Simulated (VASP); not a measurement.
CdSe, 2 atoms in the cell. Symmetry: R3m, No. 160, trigonal system. The conventional cell has a = 4.064 Å, b = 4.064 Å, c = 9.956 Å, α = 90.00°, β = 90.00°, γ = 120.00°. Cd (site symmetry 3m) is surrounded by 6 Se at 2.78 to 2.97 Å. Se (site symmetry 3m) is surrounded by 6 Cd at 2.78 to 2.97 Å. Measurements of this composition are mostly on another form, of space group No. 186.

```yaml
Program: VASP 6.6.1
Task: md scan
Functional: PBEsol
Potentials_or_basis: VASP PAW PBE potentials, release 64 (Cd, Se)
Cutoff: 420 eV
k_mesh: 7 × 7 × 7
Occupations: gaussian, width 0.03 eV
Spin: no spin polarisation
Mode_name: optical mode at Gamma along [111]
Step_ang: 0.04
Start_ang: -0.16
Mode_mass_amu: 46.3853
Ladder: scan
Ladder_role: point
Ladder_axis: step (A)
Ladder_value: 0.04
Further_INCAR_settings: ALGO = Normal; EDIFF = 1e-07; ISYM = 0; IBRION = 0; POTIM = 1; NSW = 9
```

Potentials or basis: VASP PAW PBE potentials, release 64 (Cd, Se).

Command:

```bash
$ cat potpaw_PBE.64/Cd/POTCAR potpaw_PBE.64/Se/POTCAR > POTCAR
$ mpirun -np 2 vasp_std > vasp.out
```

Hardware: 2 MPI ranks on Intel(R) Xeon(R) 6975P-C (Granite Rapids), with other jobs on the host.

Task: How long does it take, and how much memory?

Result: Run time: 53 s on 2 MPI ranks on Intel(R) Xeon(R) 6975P-C (Granite Rapids), with other jobs on the host, peak memory 0.28 GiB a rank. Counts: scf iterations 48, k points 172, ion steps 9.
